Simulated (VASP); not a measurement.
# LiGa3 (Pm-3m) in VASP: further runs

LiGa3 is run at these levels: PBEsol; tasks: single point.

Everything below comes from runs of VASP 6.6.1. Logs are shortened: lines on timing, memory, paths and dates and some standing lists are left out, and cuts for length are marked.

**1. The cell of the first run**

Symmetry: Pm-3m, No. 221, cubic system. The conventional cell has a = 4.171 Å, b = 4.171 Å, c = 4.171 Å, α = 90.00°, β = 90.00°, γ = 90.00°. Within 3.9 Å of Li (site symmetry m-3m) lie 12 Ga at 2.95 Å. Within 3.9 Å of Ga (site symmetry 4/mmm) lie 4 Li at 2.95 Å and 8 Ga at 2.95 Å.

**2. Single point, PBEsol**

INCAR reads:

```
PREC = Accurate
ENCUT = 520
EDIFF = 1E-6
ISMEAR = -1
SIGMA = 0.15
LREAL = False
LASPH = True
NELM = 60
ALGO = Normal
ISIF = 2
LWAVE = False
LCHARG = False
GGA = PS
NBANDS = 29
```

KPOINTS reads:

```
Automatic mesh
0
Gamma
  6 6 6
```

POSCAR reads:

```
LiGa3
1.0
    4.1708929864      0.0000000000      0.0000000000
    0.0000000000      4.1708929864      0.0000000000
    0.0000000000      0.0000000000      4.1708929864
Li Ga
1 3
Direct
    0.0000000000      0.0000000000      0.0000000000
    0.5000000000      0.0000000000      0.5000000000
    0.0000000000      0.5000000000      0.5000000000
    0.5000000000      0.5000000000      0.0000000000
```

Potentials or basis: VASP PAW PBE potentials, release 64 (Li_sv, Ga_d).

On the command line:

```bash
cat potpaw_PBE.64/Li_sv/POTCAR potpaw_PBE.64/Ga_d/POTCAR > POTCAR
mpirun -np 1 vasp_std > vasp.out
```

OUTCAR:

```text
PREC = Accurate
   ENCUT = 520
   EDIFF = 1E-6
   ISMEAR = -1
   LREAL = False
   LASPH = True
   NELM = 60
   ISIF = 2
   GGA = PS

 ion  position               nearest neighbor table
   1  0.000  0.000  0.000-
   2  0.500  0.000  0.500-
   3  0.000  0.500  0.500-
   4  0.500  0.500  0.000-

  LATTYP: Found a simple cubic cell.
 ALAT       =     4.1708929864

  Lattice vectors:

 A1 = (   4.1708929864,   0.0000000000,   0.0000000000)
 A2 = (   0.0000000000,   4.1708929864,   0.0000000000)
 A3 = (   0.0000000000,   0.0000000000,   4.1708929864)

Analysis of symmetry for initial positions (statically):
=====================================================================
 Subroutine PRICEL returns:
 Original cell was already a primitive cell.

 Routine SETGRP: Setting up the symmetry group for a
 simple cubic supercell.

 Subroutine GETGRP returns: Found 48 space group operations
 (whereof 48 operations were pure point group operations)
 out of a pool of 48 trial point group operations.

The static configuration has the point symmetry O_h .

Analysis of symmetry for dynamics (positions and initial velocities):
=====================================================================
 Subroutine PRICEL returns:
 Original cell was already a primitive cell.

 Routine SETGRP: Setting up the symmetry group for a
 simple cubic supercell.

 Subroutine GETGRP returns: Found 48 space group operations
 (whereof 48 operations were pure point group operations)
 out of a pool of 48 trial point group operations.

The dynamic configuration has the point symmetry O_h .

 Subroutine INISYM returns: Found 48 space group operations
 (whereof 48 operations are pure point group operations),
 and found     1 'primitive' translations

----------------------------------------------------------------------------------------

                                     Primitive cell

  volume of cell :      72.5583

  direct lattice vectors                    reciprocal lattice vectors
     4.170892986  0.000000000  0.000000000     0.239756811  0.000000000  0.000000000
     0.000000000  4.170892986  0.000000000     0.000000000  0.239756811  0.000000000
     0.000000000  0.000000000  4.170892986     0.000000000  0.000000000  0.239756811

  length of vectors
     4.170892986  4.170892986  4.170892986     0.239756811  0.239756811  0.239756811

  position of ions in fractional coordinates (direct lattice)
     0.000000000  0.000000000  0.000000000
     0.500000000  0.000000000  0.500000000
     0.000000000  0.500000000  0.500000000
     0.500000000  0.500000000  0.000000000

  ion indices of the primitive-cell ions
   primitive index   ion index
                 1           1
                 2           2
                 3           3
                 4           4

----------------------------------------------------------------------------------------

 KPOINTS: Automatic mesh

Automatic generation of k-mesh.
 Grid dimensions read from file:
 generate k-points for:    6    6    6

 Generating k-lattice:

  Cartesian coordinates                     Fractional coordinates (reciprocal lattice)
     0.039959468  0.000000000  0.000000000     0.166666667  0.000000000  0.000000000
     0.000000000  0.039959468  0.000000000     0.000000000  0.166666667  0.000000000
     0.000000000  0.000000000  0.039959468     0.000000000  0.000000000  0.166666667

  Length of vectors
     0.039959468  0.039959468  0.039959468

  Shift w.r.t. Gamma in fractional coordinates (k-lattice)
     0.000000000  0.000000000  0.000000000

 Subroutine IBZKPT returns following result:
 ===========================================

 Found     20 irreducible k-points:

 Following reciprocal coordinates:
            Coordinates               Weight
  0.000000  0.000000  0.000000      1.000000
  0.166667  0.000000  0.000000      6.000000
  0.333333  0.000000  0.000000      6.000000
  0.500000  0.000000  0.000000      3.000000
  0.166667  0.166667  0.000000     12.000000
  0.333333  0.166667  0.000000     24.000000
[... 12 lines left out ...]
  0.500000  0.500000  0.333333      6.000000
  0.500000  0.500000  0.500000      1.000000
   k-points           NKPTS =     20   k-points in BZ     NKDIM =     20   number of bands    NBANDS=     29
   number of dos      NEDOS =    301   number of ions     NIONS =      4
   total plane-waves  NPLWV =  32768
   dimension x,y,z NGX =    32 NGY =   32 NGZ =   32
   dimension x,y,z NGXF=    64 NGYF=   64 NGZF=   64
   ions per type =               1   3
   NGX,Y,Z   is equivalent  to a cutoff of  12.75, 12.75, 12.75 a.u.
   NGXF,Y,Z  is equivalent  to a cutoff of  25.51, 25.51, 25.51 a.u.
 SYSTEM =  unknown system
   PREC   = accura    normal or accurate (medium, high low for compatibility)
   ISTART =      0    job   : 0-new  1-cont  2-samecut
   ICHARG =      2    charge: 1-file 2-atom 10-const
   ISPIN  =      1    spin polarized calculation?
   LNONCOLLINEAR =      F non collinear calculations
   LSORBIT =      F    spin-orbit coupling
   LASPH  =      T    aspherical Exc in radial PAW
   ENCUT  =  520.0 eV  38.22 Ry    6.18 a.u.   7.76  7.76  7.76*2*pi/ulx,y,z
   NELM   =     60;   NELMIN=  2; NELMDL= -5     # of ELM steps
   EDIFF  = 0.1E-05   stopping-criterion for ELM
   LREAL  =      F    real-space projection
   EDIFFG = 0.1E-04   stopping-criterion for IOM
   NSW    =      0    number of steps for IOM
   IBRION =     -1    ionic relax: 0-MD 1-quasi-New 2-CG
   NFREE  =      0    steps in history (QN), initial steepest desc. (CG)
   ISIF   =      2    stress and relaxation
   ISYM   =      2    0-nonsym 1-usesym 2-fastsym
   POTIM  = 0.5000    time-step for ionic-motion
   TEBEG  =    0.0;   TEEND  =   0.0 temperature during run
   PSTRESS=    0.0 pullay stress
   NELECT =      42.0000    total number of electrons
   NUPDOWN=      -1.0000    fix difference up-down
   EMIN   =  10.00;   EMAX   =-10.00  energy-range for DOS
   EFERMI =   0.00;   METHOD = LEGACY
   ISMEAR =    -1;   SIGMA  =   0.15  broadening in eV -4-tet -1-fermi 0-gaus
   EFERMI_NEDOS =   21; number of points for ismear=-14 and -15
   IALGO  =     38    algorithm
   IMIX   =      4    mixing-type and parameters
     AMIX     =   0.40;   BMIX     =  1.00
     AMIX_MAG =   1.60;   BMIX_MAG =  1.00
  volume/ion in A,a.u.               =      18.14       122.41
  Fermi-wavevector in a.u.,A,eV,Ry     =   1.364360  2.578266 25.326937  1.861477
  Thomas-Fermi vector in A             =   2.490682
   LORBIT       =      0    0 simple, 1 ext, 2 COOP (PROOUT), +10 PAW based schemes
   GGA     = PS    functional components
   LHFCALC =     F    Hartree Fock is set to
   AEXX    =    0.0000 exact exchange contribution
   IVDW    =     0    specifies the selected vdW correction
   LEPSILON=     F    determine dielectric tensor
   LRPA    =     F    only Hartree local field effects (RPA)
 non-spin polarized calculation
  energy-cutoff  :      520.00
  volume of cell :       72.56
 maximum number of plane-waves:      1980
 NGX is ok and might be reduce to    32
   NGX = 15   NGY = 15   NGZ = 15

 number of electron      41.9999955 magnetization

 Free energy of the ion-electron system (eV)
  ---------------------------------------------------
  ext. energy  EPLUGINS =         0.00000000
  ---------------------------------------------------
  free energy    TOTEN  =       -12.66426473 eV

  energy without entropy =      -12.52235549  energy(sigma->0) =      -12.59331011

 E-fermi :   4.4829     XC(G=0): -10.3868

 val. band max:        4.4755958995   @ k =   0.3333   0.3333   0.3333
 cond. band min:       4.4846530923   @ k =   0.5000   0.1667   0.1667
 fundamental gap:      0.0090571929
 Fermi energy:         4.4828728151

 k-point     1 :       0.0000    0.0000    0.0000
  band No.  band energies     occupation
      1     -41.3402      2.00000
      2     -10.4754      2.00000
      3     -10.4664      2.00000
      4     -10.4664      2.00000
      5     -10.4664      2.00000
      6     -10.3628      2.00000
[... 21 lines left out ...]
     28      11.1590      0.00000
     29      11.1590      0.00000

 k-point     2 :       0.1667    0.0000    0.0000
  band No.  band energies     occupation
      1     -41.3403      2.00000
      2     -10.4617      2.00000
      3     -10.4564      2.00000
      4     -10.4448      2.00000
      5     -10.4448      2.00000
      6     -10.3588      2.00000
[... 21 lines left out ...]
     28      10.9499      0.00000
     29      10.9499      0.00000

 k-point     3 :       0.3333    0.0000    0.0000
  band No.  band energies     occupation
      1     -41.3402      2.00000
      2     -10.4518      2.00000
      3     -10.4114      2.00000
      4     -10.3850      2.00000
      5     -10.3850      2.00000
      6     -10.3485      2.00000
[... 21 lines left out ...]
     28      11.5575      0.00000
     29      11.5575      0.00000

 k-point     4 :       0.5000    0.0000    0.0000
  band No.  band energies     occupation
      1     -41.3401      2.00000
      2     -10.4464      2.00000
      3     -10.3843      2.00000
      4     -10.3353      2.00000
      5     -10.3202      2.00000
      6     -10.3202      2.00000
[... 21 lines left out ...]
     28      12.2368      0.00000
     29      13.3338      0.00000

 k-point     5 :       0.1667    0.1667    0.0000
  band No.  band energies     occupation
      1     -41.3402      2.00000
      2     -10.4483      2.00000
      3     -10.4449      2.00000
      4     -10.4324      2.00000
      5     -10.4233      2.00000
      6     -10.3490      2.00000
[... 21 lines left out ...]
     28      10.3029      0.00000
     29      11.2100      0.00000
[... 382 lines left out ...]
     28      13.3301      0.00000
     29      13.5882      0.00000

 k-point    18 :       0.5000    0.3333    0.3333
  band No.  band energies     occupation
      1     -41.3399      2.00000
      2     -10.4013      2.00000
      3     -10.3809      2.00000
      4     -10.3623      2.00000
      5     -10.3615      2.00000
      6     -10.3523      2.00000
[... 21 lines left out ...]
     28      13.1324      0.00000
     29      13.9581      0.00000

 k-point    19 :       0.5000    0.5000    0.3333
  band No.  band energies     occupation
      1     -41.3398      2.00000
      2     -10.3888      2.00000
      3     -10.3883      2.00000
      4     -10.3883      2.00000
      5     -10.3782      2.00000
      6     -10.3450      2.00000
[... 21 lines left out ...]
     28      14.5860      0.00000
     29      14.9505      0.00000

 k-point    20 :       0.5000    0.5000    0.5000
  band No.  band energies     occupation
      1     -41.3397      2.00000
      2     -10.4000      2.00000
      3     -10.4000      2.00000
      4     -10.4000      2.00000
      5     -10.3897      2.00000
      6     -10.3491      2.00000
[... 21 lines left out ...]
     28      15.1358      0.00000
     29      15.1358      0.00000

------------------------ aborting loop because EDIFF is reached ----------------------------------------

  FORCE on cell =-STRESS in cart. coord.  units (eV):
  Direction    XX          YY          ZZ          XY          YZ          ZX
  --------------------------------------------------------------------------------------
  -------------------------------------------------------------------------------------
  Total       -2.0974071     -2.0974071     -2.0974071     -0.0000000      0.0000000      0.0000000
  in kB      -46.3133487    -46.3133487    -46.3133487     -0.0000000      0.0000000      0.0000000
  external PRESSURE =     -46.3133487 kB  Pullay stress =       0.0000000 kB

 VOLUME and BASIS-vectors are now :
 -----------------------------------------------------------------------------
  energy-cutoff  :      520.00
  volume of cell :       72.56
      direct lattice vectors                 reciprocal lattice vectors
     4.170892986  0.000000000  0.000000000     0.239756811  0.000000000  0.000000000
     0.000000000  4.170892986  0.000000000     0.000000000  0.239756811  0.000000000
     0.000000000  0.000000000  4.170892986     0.000000000  0.000000000  0.239756811

 POSITION                                       TOTAL-FORCE (eV/Angst)
 -----------------------------------------------------------------------------------
      0.00000      0.00000      0.00000         0.000000      0.000000      0.000000
      2.08545      0.00000      2.08545         0.000000      0.000000      0.000000
      0.00000      2.08545      2.08545         0.000000      0.000000      0.000000
      2.08545      2.08545      0.00000         0.000000      0.000000      0.000000
 -----------------------------------------------------------------------------------
    total drift:                                0.000000     -0.000000     -0.000000

  FREE ENERGIE OF THE ION-ELECTRON SYSTEM (eV)
  ---------------------------------------------------
  free  energy   TOTEN  =       -12.6642647269 eV

  energy  without entropy=      -12.5223554895  energy(sigma->0) =      -12.59331011
```

It took 20 s on 1 thread of Intel Xeon 8481C, shared host; peak memory 0.19 GiB.

What came out:

```yaml
Free_energy: -12.6643 eV
Band_gap_on_the_k_mesh: zero (bands 21 and 22 overlap by 5.15 eV)
```

Caveat: the cutoff is under 1.25 times the usual one of these potentials, so pressure, stress and relaxed cells hold a basis-set (Pulay) error; the PAW data sets were made with another functional, which shifts forces and pressure a little.

**3. Single point, PBEsol**

This run uses another cell than the first one, of 17.30 Å³/atom.

INCAR reads:

```
PREC = Accurate ; ENCUT = 520
EDIFF = 1E-6 ; ISMEAR = -1
SIGMA = 0.15 ; LREAL = False
LASPH = True ; NELM = 60
ALGO = Normal ; ISIF = 2
LWAVE = False ; LCHARG = True
GGA = PS ; LELF = True
LVHAR = True ; NBANDS = 29
```

KPOINTS is that of step 2.

POSCAR reads:

```
LiGa3
1.0
    4.1051986830      0.0000000000      0.0000000000
    0.0000000000      4.1051986830      0.0000000000
    0.0000000000      0.0000000000      4.1051986830
Li Ga
1 3
Direct
    0.0000000000      0.0000000000      0.0000000000
    0.5000000000      0.0000000000      0.5000000000
    0.0000000000      0.5000000000      0.5000000000
    0.5000000000      0.5000000000      0.0000000000
```

Potentials or basis: VASP PAW PBE potentials, release 64 (Li_sv, Ga_d).

On the command line:

```bash
cat potpaw_PBE.64/Li_sv/POTCAR potpaw_PBE.64/Ga_d/POTCAR > POTCAR
mpirun -np 1 vasp_std > vasp.out
```

Run time: 38 s. Hardware: 1 thread of Intel Xeon 8481C, shared host; peak memory 0.18 GiB.

It converged, with:

```
Free energy            : -12.7461 eV
Band gap on the k mesh : zero (bands 21 and 22 overlap by 5.45 eV)
```

Levels at points of the mesh, in eV from the Fermi level:
```tsv
k point	band 19	band 20	band 21	band 22	band 23	band 24
(0.00, 0.00, 0.00)	-1.91	-1.91	-1.90	-1.90	3.08	5.67
(0.50, 0.00, 0.00)	-0.91	-0.04	-0.04	1.22	1.22	1.92
(0.50, 0.50, 0.00)	-6.39	-3.44	2.30	2.35	2.54	2.54
(0.50, 0.50, 0.50)	-4.82	-4.26	-3.14	-3.14	-3.14	2.34
```

Caveat: the cutoff is under 1.25 times the usual one of these potentials, so pressure, stress and relaxed cells hold a basis-set (Pulay) error; the PAW data sets were made with another functional, which shifts forces and pressure a little.

**4. Single point, PBEsol**

This run uses another cell than the first one, of 15.61 Å³/atom.

INCAR reads:

```
SYSTEM = LiGa3
ALGO = Normal
EDIFF = 1E-6
ENCUT = 520
GGA = PS
ISIF = 2
ISMEAR = -1
LASPH = .TRUE.
LCHARG = .FALSE.
LREAL = .FALSE.
LWAVE = .FALSE.
NBANDS = 29
NELM = 100
PREC = Accurate
SIGMA = 0.15
```

KPOINTS reads:

```
k-points
0
G
  6 6 6
  0 0 0
```

POSCAR reads:

```
LiGa3
1.0
    3.9671029414      0.0000000000      0.0000000000
    0.0000000000      3.9671029414      0.0000000000
    0.0000000000      0.0000000000      3.9671029414
Li Ga
1 3
Direct
    0.0000000000      0.0000000000      0.0000000000
    0.5000000000      0.0000000000      0.5000000000
    0.0000000000      0.5000000000      0.5000000000
    0.5000000000      0.5000000000      0.0000000000
```

On the command line:

```bash
cat potpaw_PBE.64/Li_sv/POTCAR potpaw_PBE.64/Ga_d/POTCAR > POTCAR
mpirun -np 1 vasp_std > vasp.out
```

It took 57 s on 1 thread of AMD EPYC 7R43 (Zen 3), shared host; peak memory 0.14 GiB.

It converged, with:

* Free energy: -12.7843 eV
* Band gap on the k mesh: zero (bands 21 and 22 overlap by 5.97 eV)

Levels at points of the mesh, in eV from the Fermi level:
```
           k point  band 19  band 20  band 21  band 22  band 23  band 24
(0.00, 0.00, 0.00)    -2.23    -2.23    -1.66    -1.66     3.16     6.10
(0.50, 0.00, 0.00)    -0.42    -0.17    -0.17     1.16     1.16     1.91
(0.50, 0.50, 0.00)    -6.77    -3.85     2.39     2.64     2.64     2.71
(0.50, 0.50, 0.50)    -4.89    -4.80    -3.59    -3.59    -3.59     2.45
```

Caveat: the cutoff is under 1.25 times the usual one of these potentials, so pressure, stress and relaxed cells hold a basis-set (Pulay) error; the PAW data sets were made with another functional, which shifts forces and pressure a little.

**5. Overview**

| cell | gap on the mesh (eV) |
| --- | --- |
| a = 4.171 Å, 4 atoms | none |
| a = 4.105 Å, 4 atoms | none |
| a = 3.967 Å, 4 atoms | none |

Alike in all rows: task single point; level PBEsol; potentials or basis VASP PAW PBE potentials, release 64 (Li_sv, Ga_d); no spin polarisation; k mesh 6 × 6 × 6; cutoff (eV) 520; smearing fermi-dirac 0.15 eV.

Caveats: the cutoff is under 1.25 times the usual one of these potentials, so pressure, stress and relaxed cells hold a basis-set (Pulay) error; the PAW data sets were made with another functional, which shifts forces and pressure a little.

Absolute energies hang on the potentials; compare differences alone.

The gap in the log of VASP goes by the Fermi energy; the results here count the filled bands.